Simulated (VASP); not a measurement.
# La35ZrO54 (a cell with a defect) in VASP: single point with PBE

Aim: the single point of La35ZrO54 (a cell with a defect) with PBE.

Program: VASP 6.6.1. These are calculated values, not measurements. Logs are shortened: lines on timing, memory, paths and dates and some standing lists are left out, and cuts for length are marked.

## (1) The cell of the first run

The cell holds a defect, 90 atoms: a = 11.822 Å, b = 11.822 Å, c = 12.376 Å, α = 90.00°, β = 90.00°, γ = 120.00°.

## (2) Single point, PBE

File INCAR:

```
SYSTEM = La35ZrO54
ALGO = Normal
EDIFF = 1E-6
ENCUT = 520
GGA = PE
GGA_COMPAT = .FALSE.
ISIF = 2
ISMEAR = -1
LASPH = .TRUE.
LCHARG = .TRUE.
LELF = .TRUE.
LMAXMIX = 6
LREAL = Auto
LVHAR = .TRUE.
LWAVE = .FALSE.
NBANDS = 412
NELECT = 720.0
NELM = 200
PREC = Accurate
SIGMA = 0.01
```

File KPOINTS:

```
k-points
0
G
  1 1 1
  0 0 0
```

File POSCAR:

```
La35ZrO54
1.0
   11.8217180601     -0.0000000868      0.0000000000
   -5.9108589549     10.2379081999      0.0000000000
    0.0000000000      0.0000000000     12.3757188360
La O Zr
35 54 1
Direct
    0.2268489209      0.1106992152      0.3763727323
    0.1150955216      0.2242528237      0.1259383966
    0.2245501408      0.1137130697      0.8733312161
    0.1005803270      0.2170191218      0.6263576067
    0.2268549716      0.4495774386      0.3763966163
    0.1089128829      0.5541636696      0.1256516361
    0.2245678621      0.4443526024      0.8733634304
    0.1122570868      0.5524830344      0.6218998834
    0.2216368242      0.7775687166      0.3756039814
    0.1089437202      0.8882538592      0.1256156356
    0.2207938776      0.7771134422      0.8745116252
    0.1122710637      0.8932482723      0.6219312841
    0.5581227612      0.1114742506      0.3761073919
    0.4438729974      0.2190260408      0.1185526996
    0.5543061200      0.1097767580      0.8761313248
    0.4538072053      0.2282514483      0.6192802943
    0.4438176558      0.5582542899      0.1185526642
    0.5585720186      0.4460292987      0.8742259788
    0.4538239926      0.5590218705      0.6192571748
    0.5581633345      0.7801331716      0.3760755083
    0.4437681877      0.8886085386      0.1243103469
    0.5543660846      0.7780064511      0.8761211466
    0.4457671313      0.8896052960      0.6234603911
    0.8913907655      0.1124009758      0.3765531821
    0.7797719321      0.2244265904      0.1248166869
    0.8851002542      0.1092924263      0.8789016355
    0.7762718173      0.2235836228      0.6251628682
    0.8833213315      0.4428308926      0.3789485121
    0.7684416531      0.5509599616      0.1235791491
    0.8927867265      0.4479411803      0.8755353624
    0.7799476889      0.5567065601      0.6214469093
    0.8833838996      0.7739473679      0.3789548931
    0.7797918520      0.8888054175      0.1248051702
    0.8928026376      0.7783336194      0.8755344262
    0.7763013691      0.8862085902      0.6250966498
    0.2249926468      0.1110852998      0.1817631710
    0.1179730563      0.2256965677      0.3295108345
    0.0018677082     -0.0039083418      0.0052317670
    0.2262612885      0.1186823603      0.6692027461
    0.1077070964      0.2206103701      0.8229112438
   -0.0027632834     -0.0005072625      0.5018167652
    0.2249487286      0.4473499129      0.1817545293
    0.1091349394      0.5530880607      0.3260872467
    0.0018453291      0.3392408056      0.0051891138
    0.2262607634      0.4410148143      0.6691698860
    0.1152152675      0.5555213136      0.8185944615
   -0.0027004956      0.3312524013      0.5017928179
    0.2205819464      0.7770117486      0.1791941498
    0.1091416411      0.8895448400      0.3260748266
    0.0034432722      0.6684354696     -0.0040910861
    0.2211446547      0.7773197265      0.6692896539
    0.1152002205      0.8931253670      0.8186402009
   -0.0112567350      0.6610970214      0.4924875686
    0.5558355604      0.1113546842      0.1764822937
    0.4570403086      0.2393452318      0.3200051353
    0.3323061219      0.0014682386      0.0011110998
    0.5541131052      0.1079604460      0.6801988304
    0.4456578527      0.2230519889      0.8233238402
    0.3394825534      0.0089924172      0.4923464480
    0.5458673158      0.4396776800      0.1822727608
    0.4569015119      0.5510948931      0.3199155683
    0.3282926311      0.3308898103      0.0007521025
    0.5610630771      0.4472656000      0.6790885809
    0.4456330117      0.5560767016      0.8233227551
    0.3880484471      0.3608897999      0.4792909838
    0.5558251049      0.7779305786      0.1764233590
    0.4438020208      0.8886411069      0.3216357885
    0.3321839556      0.6642273591      0.0010936978
    0.5541877288      0.7796516402      0.6802068945
    0.4417916253      0.8876066205      0.8239037944
    0.3394878160      0.6640182603      0.4923662003
    0.8927576696      0.1131036097      0.1774321473
    0.7799757630      0.2229222033      0.3210485871
    0.6686290806      0.0011121344      0.0000619002
    0.8857879121      0.1096291600      0.6813589455
    0.7777605507      0.2247037923      0.8269314528
    0.6640111098     -0.0013119595      0.4965937680
    0.8852637258      0.4495883161      0.1825745364
    0.7384945039      0.5359436359      0.3385877008
    0.6643850762      0.3395351592      0.0058678984
    0.8924676548      0.4474263850      0.6773406429
    0.7809024052      0.5571890749      0.8224474205
    0.6703028244      0.3188427487      0.5087974760
    0.8853023300      0.7691661912      0.1825526713
    0.7800036869      0.8905195096      0.3210346086
    0.6644006896      0.6583331115      0.0058384248
    0.8924429142      0.7785080884      0.6773217741
    0.7777951105      0.8865810110      0.8269461111
    0.6701540223      0.6847440840      0.5086245209
    0.5370418612      0.4352971608      0.3536572619
```

Potentials or basis: VASP PAW PBE potentials, release 64 (La, O, Zr_sv).

Run with:

```console
$ cat potpaw_PBE.64/La/POTCAR potpaw_PBE.64/O/POTCAR potpaw_PBE.64/Zr_sv/POTCAR > POTCAR
$ mpirun -np 1 vasp_gam > vasp.out
```

OUTCAR:

```text
SYSTEM = La35ZrO54
   EDIFF = 1E-6
   ENCUT = 520
   GGA = PE
   ISIF = 2
   ISMEAR = -1
   LASPH = .TRUE.
   LREAL = Auto
   NELECT = 720.0
   NELM = 200
   PREC = Accurate

 ion  position               nearest neighbor table
   1  0.227  0.111  0.376-  49 2.35  37 2.36  36 2.41  55 2.46  59 2.62  41 2.82  90 3.77
   2  0.115  0.224  0.126-  72 2.36  36 2.39  42 2.39  37 2.52  62 2.68  38 2.77  44 2.77
   3  0.225  0.114  0.873-  58 2.35  52 2.36  40 2.37  39 2.53  62 2.73  56 2.75  38 2.80
   4  0.101  0.217  0.626-  75 2.30  45 2.36  39 2.36  40 2.43  41 2.71  47 2.71
   5  0.227  0.450  0.376-  43 2.35  37 2.36  42 2.41  61 2.46  71 2.62  47 2.82  90 3.76
   6  0.109  0.554  0.126-  48 2.38  42 2.39  78 2.40  43 2.48  44 2.66  68 2.76  50 2.76
   7  0.225  0.444  0.873-  64 2.35  46 2.36  40 2.37  45 2.53  62 2.73  68 2.75  44 2.80
   8  0.112  0.552  0.622-  81 2.35  51 2.38  45 2.38  46 2.43  47 2.71  71 2.83
   9  0.222  0.778  0.376-  67 2.37  49 2.38  43 2.38  48 2.43  71 2.78  59 2.78  53 2.79
  10  0.109  0.888  0.126-  48 2.38  36 2.39  84 2.40  49 2.48  38 2.66  56 2.76  50 2.76
  11  0.221  0.777  0.875-  70 2.35  52 2.37  46 2.37  51 2.54  50 2.68  68 2.78  56 2.78
  12  0.112  0.893  0.622-  87 2.35  51 2.38  39 2.38  52 2.43  41 2.71  59 2.83
  13  0.558  0.111  0.376-  73 2.37  67 2.38  55 2.45  54 2.47  59 2.66  83 2.69  77 2.69
  14  0.444  0.219  0.119-  54 2.36  36 2.37  60 2.39  55 2.50  80 2.66  56 2.66  62 2.75  90 3.66
[... 37 lines left out ...]
  50  0.003  0.668  0.996-  11 2.68  30 2.70  34 2.71   6 2.76  10 2.76
  51  0.221  0.777  0.669-  23 2.37  12 2.38   8 2.38  11 2.54
  52  0.115  0.893  0.819-   3 2.36  11 2.37  34 2.38  12 2.43
  53  0.989  0.661  0.492-  32 2.64  28 2.64  31 2.67   9 2.79
  54  0.556  0.111  0.176-  14 2.36  21 2.37  25 2.38  13 2.47
  55  0.457  0.239  0.320-  90 2.06  13 2.45   1 2.46  14 2.50
  56  0.332  0.001  0.001-  14 2.66  15 2.75   3 2.75  21 2.76  10 2.76  11 2.78
  57  0.554  0.108  0.680-  23 2.34  27 2.37  16 2.38  15 2.42
  58  0.446  0.223  0.823-   3 2.35  15 2.36  18 2.37  16 2.53
  59  0.339  0.009  0.492-   1 2.62  13 2.66  16 2.74   9 2.78  23 2.82  12 2.83
  60  0.546  0.440  0.182-  90 2.12  29 2.39  17 2.39  14 2.39
  61  0.457  0.551  0.320-  90 2.06  20 2.45   5 2.46  17 2.50
  62  0.328  0.331  0.001-   2 2.68   7 2.73   3 2.73  17 2.75  14 2.75
  63  0.561  0.447  0.679-  31 2.35  19 2.36  16 2.36  18 2.42
  64  0.446  0.556  0.823-   7 2.35  22 2.36  18 2.37  19 2.53
  65  0.388  0.361  0.479-  90 2.18  19 2.70  16 2.70
  66  0.556  0.778  0.176-  17 2.36  21 2.37  33 2.38  20 2.47
  67  0.444  0.889  0.322-   9 2.37  13 2.38  20 2.38  21 2.44
  68  0.332  0.664  0.001-  17 2.66   7 2.75  22 2.75   6 2.76  21 2.76  11 2.78
  69  0.554  0.780  0.680-  23 2.34  35 2.37  19 2.38  22 2.42
  70  0.442  0.888  0.824-  11 2.35  15 2.36  22 2.36  23 2.48
  71  0.339  0.664  0.492-   5 2.62  20 2.66  19 2.74   9 2.78  23 2.82   8 2.83
  72  0.893  0.113  0.177-   2 2.36  33 2.39  25 2.39  24 2.46
  73  0.780  0.223  0.321-  28 2.36  13 2.37  24 2.37  25 2.43
  74  0.669  0.001  0.000-  26 2.68  15 2.75  22 2.75  25 2.76  33 2.76  21 2.77
  75  0.886  0.110  0.681-   4 2.30  35 2.39  27 2.39  26 2.44
  76  0.778  0.225  0.827-  30 2.36  15 2.37  26 2.37  27 2.50
  77  0.664  0.999  0.497-  20 2.69  13 2.69  23 2.73  24 2.76  35 2.80  27 2.80
  78  0.885  0.450  0.183-  29 2.35   6 2.40  25 2.41  28 2.43
  79  0.738  0.536  0.339-  90 2.07  28 2.51  32 2.51  29 2.68
  80  0.664  0.340  0.006-  29 2.61  14 2.66  18 2.72  25 2.78
  81  0.892  0.447  0.677-   8 2.35  31 2.37  27 2.38  30 2.45
  82  0.781  0.557  0.822-  30 2.36  34 2.36  18 2.36  31 2.49
  83  0.670  0.319  0.509-  27 2.51  16 2.61  13 2.69  28 2.72  31 2.81
  84  0.885  0.769  0.183-  29 2.35  10 2.40  33 2.41  32 2.43
  85  0.780  0.891  0.321-  32 2.36  20 2.37  24 2.37  33 2.43
  86  0.664  0.658  0.006-  29 2.61  17 2.66  18 2.72  33 2.78
  87  0.892  0.779  0.677-  12 2.35  31 2.37  35 2.38  34 2.45
  88  0.778  0.887  0.827-  34 2.36  22 2.37  26 2.37  35 2.50
  89  0.670  0.685  0.509-  35 2.52  19 2.61  20 2.68  32 2.72  31 2.81
  90  0.537  0.435  0.354-  61 2.06  55 2.06  79 2.07  60 2.12  65 2.18  17 3.66  14 3.66  29 3.70
                             5 3.76   1 3.77

  LATTYP: Found a hexagonal cell.
 ALAT       =    11.8217180601
 C/A-ratio  =     1.0468629664

  Lattice vectors:

 A1 = (  11.8217180601,  -0.0000000868,   0.0000000000)
[... 274 lines left out ...]
   ICHARG =      2    charge: 1-file 2-atom 10-const
   ISPIN  =      1    spin polarized calculation?
   LNONCOLLINEAR =      F non collinear calculations
   LSORBIT =      F    spin-orbit coupling
   LASPH  =      T    aspherical Exc in radial PAW
   ENCUT  =  520.0 eV  38.22 Ry    6.18 a.u.  21.98 21.98 23.01*2*pi/ulx,y,z
   NELM   =    200;   NELMIN=  2; NELMDL= -5     # of ELM steps
   EDIFF  = 0.1E-05   stopping-criterion for ELM
   LREAL  =      T    real-space projection
   EDIFFG = 0.1E-04   stopping-criterion for IOM
   NSW    =      0    number of steps for IOM
   IBRION =     -1    ionic relax: 0-MD 1-quasi-New 2-CG
   NFREE  =      0    steps in history (QN), initial steepest desc. (CG)
   ISIF   =      2    stress and relaxation
   ISYM   =      2    0-nonsym 1-usesym 2-fastsym
   POTIM  = 0.5000    time-step for ionic-motion
   TEBEG  =    0.0;   TEEND  =   0.0 temperature during run
   PSTRESS=    0.0 pullay stress
   NELECT =     720.0000    total number of electrons
   NUPDOWN=      -1.0000    fix difference up-down
   EMIN   =  10.00;   EMAX   =-10.00  energy-range for DOS
   EFERMI =   0.00;   METHOD = LEGACY
   ISMEAR =    -1;   SIGMA  =   0.01  broadening in eV -4-tet -1-fermi 0-gaus
   EFERMI_NEDOS =   21; number of points for ismear=-14 and -15
   IALGO  =     38    algorithm
   IMIX   =      4    mixing-type and parameters
     AMIX     =   0.40;   BMIX     =  1.00
     AMIX_MAG =   1.60;   BMIX_MAG =  1.00
  volume/ion in A,a.u.               =      16.64       112.31
  Fermi-wavevector in a.u.,A,eV,Ry     =   1.282424  2.423430 22.376289  1.644611
  Thomas-Fermi vector in A             =   2.414736
   LORBIT       =      0    0 simple, 1 ext, 2 COOP (PROOUT), +10 PAW based schemes
   GGA     = PE    functional components
   LHFCALC =     F    Hartree Fock is set to
   AEXX    =    0.0000 exact exchange contribution
   IVDW    =     0    specifies the selected vdW correction
   LEPSILON=     F    determine dielectric tensor
   LRPA    =     F    only Hartree local field effects (RPA)
 non-spin polarized calculation
  energy-cutoff  :      520.00
  volume of cell :     1497.83
 maximum number of plane-waves:     20145
 NGX is ok and might be reduce to    90
   NGX = 43   NGY = 43   NGZ = 47

 number of electron     720.0000032 magnetization

 Free energy of the ion-electron system (eV)
  ---------------------------------------------------
  ext. energy  EPLUGINS =         0.00000000
  ---------------------------------------------------
  free energy    TOTEN  =      -764.05605861 eV

  energy without entropy =     -764.05605861  energy(sigma->0) =     -764.05605861

 E-fermi :   6.0410     XC(G=0): -10.3568

 val. band max:        5.7249779688   @ k =   0.0000   0.0000   0.0000
 cond. band min:       9.5615832310   @ k =   0.0000   0.0000   0.0000
 fundamental gap:      3.8366052623
 Fermi energy:         6.0410306632

 k-point     1 :       0.0000    0.0000    0.0000
  band No.  band energies     occupation
      1     -41.7691      2.00000
      2     -24.1360      2.00000
      3     -24.0546      2.00000
      4     -24.0486      2.00000
      5     -24.0398      2.00000
      6     -24.0227      2.00000
[... 364 lines left out ...]
    371      10.0079      0.00000
    372      10.0864      0.00000
 [bands above 372 left out]

------------------------ aborting loop because EDIFF is reached ----------------------------------------

  FORCE on cell =-STRESS in cart. coord.  units (eV):
  Direction    XX          YY          ZZ          XY          YZ          ZX
  --------------------------------------------------------------------------------------
  -------------------------------------------------------------------------------------
  Total      -19.9001409    -18.5510446    -14.5506038     -1.1681211      0.9567164      1.6881160
  in kB      -21.2865105    -19.8434276    -15.5642908     -1.2494997      1.0233673      1.8057208
  external PRESSURE =     -18.8980763 kB  Pullay stress =       0.0000000 kB

 VOLUME and BASIS-vectors are now :
 -----------------------------------------------------------------------------
  energy-cutoff  :      520.00
  volume of cell :     1497.83
      direct lattice vectors                 reciprocal lattice vectors
    11.821718060 -0.000000087  0.000000000     0.084590074  0.048838101  0.000000000
    -5.910858955 10.237908200  0.000000000     0.000000001  0.097676203  0.000000000
     0.000000000  0.000000000 12.375718836     0.000000000  0.000000000  0.080803387

 POSITION                                       TOTAL-FORCE (eV/Angst)
 -----------------------------------------------------------------------------------
      2.02742      1.13333      4.65788        -0.002311     -0.010917     -0.020310
      0.03510      2.29588      1.55858        -0.010994     -0.001311      0.020461
      1.98243      1.16418     10.80810        -0.003893     -0.000332     -0.004430
     -0.09374      2.22182      7.75163        -0.026076     -0.010289     -0.008250
      0.02443      4.60273      4.65818        -0.017400      0.006732     -0.021505
     -1.98805      5.67348      1.55503        -0.008698     -0.004712      0.014918
[... 82 lines left out ...]
      3.87495      7.01035      6.29459        -0.004477     -0.008603      0.009054
      3.77578      4.45653      4.37676         0.028247      0.016843      0.041820
 -----------------------------------------------------------------------------------
    total drift:                                0.001045     -0.004117     -0.023209

  FREE ENERGIE OF THE ION-ELECTRON SYSTEM (eV)
  ---------------------------------------------------
  free  energy   TOTEN  =      -764.0560586074 eV

  energy  without entropy=     -764.0560586074  energy(sigma->0) =     -764.05605861
```

It took 27 min on 1 thread of AMD EPYC 9R45 (Zen 5), shared host; peak memory 1.5 GiB.

What came out:

- Free energy: -764.0561 eV
- Largest force: 0.058 eV/Å

Forces in eV/Å, atoms in the order of the input:
```
La  -0.002 -0.011 -0.020
La  -0.011 -0.001  0.020
La  -0.004  0.000 -0.004
La  -0.026 -0.010 -0.008
La  -0.017  0.007 -0.022
La  -0.009 -0.005  0.015
La  -0.006 -0.005 -0.006
La  -0.005 -0.007 -0.002
La  -0.008 -0.011 -0.012
La  -0.007 -0.009  0.016
La  -0.013 -0.010 -0.022
La  -0.009 -0.005 -0.002
La   0.022 -0.004  0.005
La   0.002 -0.005  0.017
La   0.019 -0.003 -0.021
La   0.002 -0.012  0.007
La  -0.007  0.004  0.015
La   0.009  0.006 -0.008
La  -0.014  0.007  0.006
La   0.003  0.016  0.007
La  -0.004 -0.001  0.014
La   0.004  0.015 -0.021
La   0.006  0.001  0.016
La  -0.008  0.001 -0.007
La   0.018  0.000  0.032
La  -0.010 -0.002  0.000
La   0.014  0.003 -0.009
La   0.003  0.002 -0.007
La   0.013  0.005  0.018
La   0.003  0.011 -0.016
La   0.023  0.011  0.014
La  -0.003 -0.003 -0.009
La   0.007  0.016  0.033
La   0.008 -0.007 -0.017
La   0.007  0.008 -0.006
O    0.003  0.000 -0.012
O    0.000 -0.002  0.007
O    0.006 -0.005 -0.002
O    0.004 -0.005 -0.005
O    0.009  0.001  0.003
O   -0.004  0.000  0.010
O    0.002 -0.002 -0.011
O    0.005  0.016  0.002
O   -0.002  0.006 -0.001
O   -0.004  0.008 -0.005
O   -0.007  0.002  0.011
O   -0.001 -0.006  0.012
O    0.002  0.005 -0.009
O    0.017 -0.005  0.002
O    0.008  0.006 -0.012
O    0.005  0.004  0.001
O   -0.002 -0.003  0.009
O   -0.011 -0.004  0.003
O   -0.010 -0.005 -0.014
O    0.005 -0.056  0.003
O   -0.002  0.010  0.005
O   -0.009  0.004  0.003
O    0.001  0.009  0.009
O    0.004  0.000  0.004
O   -0.004 -0.004 -0.054
O   -0.042  0.040  0.002
O   -0.004 -0.004 -0.011
O   -0.002 -0.002 -0.011
O    0.012  0.000  0.010
O    0.001 -0.006  0.009
O   -0.006 -0.004 -0.011
O   -0.003 -0.003 -0.003
O    0.008 -0.004  0.005
O   -0.001 -0.009  0.002
O   -0.005 -0.002  0.010
O    0.003  0.004  0.004
O    0.004  0.002 -0.016
O   -0.004 -0.005 -0.004
O    0.002 -0.001 -0.002
O    0.015  0.007 -0.002
O   -0.005 -0.005  0.008
O   -0.004 -0.003 -0.005
O   -0.005  0.000 -0.011
O    0.025  0.017  0.001
O   -0.004  0.002 -0.013
O    0.008 -0.004  0.006
O   -0.008 -0.002  0.012
O   -0.014  0.003  0.006
O   -0.002 -0.004 -0.010
O   -0.005 -0.004 -0.004
O    0.000 -0.003 -0.013
O    0.002  0.010  0.007
O   -0.004 -0.004  0.009
O   -0.004 -0.009  0.009
Zr   0.028  0.017  0.042
```

Levels at points of the mesh, in eV from the Fermi level:
| k point | band 356 | band 357 | band 358 | band 359 | band 360 | band 361 | band 362 | band 363 | band 364 | band 365 |
| --- | --- | --- | --- | --- | --- | --- | --- | --- | --- | --- |
| (0.00, 0.00, 0.00) | -0.37 | -0.37 | -0.35 | -0.32 | -0.32 | 3.52 | 3.55 | 3.67 | 3.70 | 3.71 |

Caveat: the k points lie up to 0.61 Å⁻¹ apart; the cell carries a net charge on a neutralising background, which shifts energy and pressure; the cell is charged against a uniform background, so pressure and absolute levels hang on convention; spin-orbit coupling is left out, which moves the levels of the heavy elements.
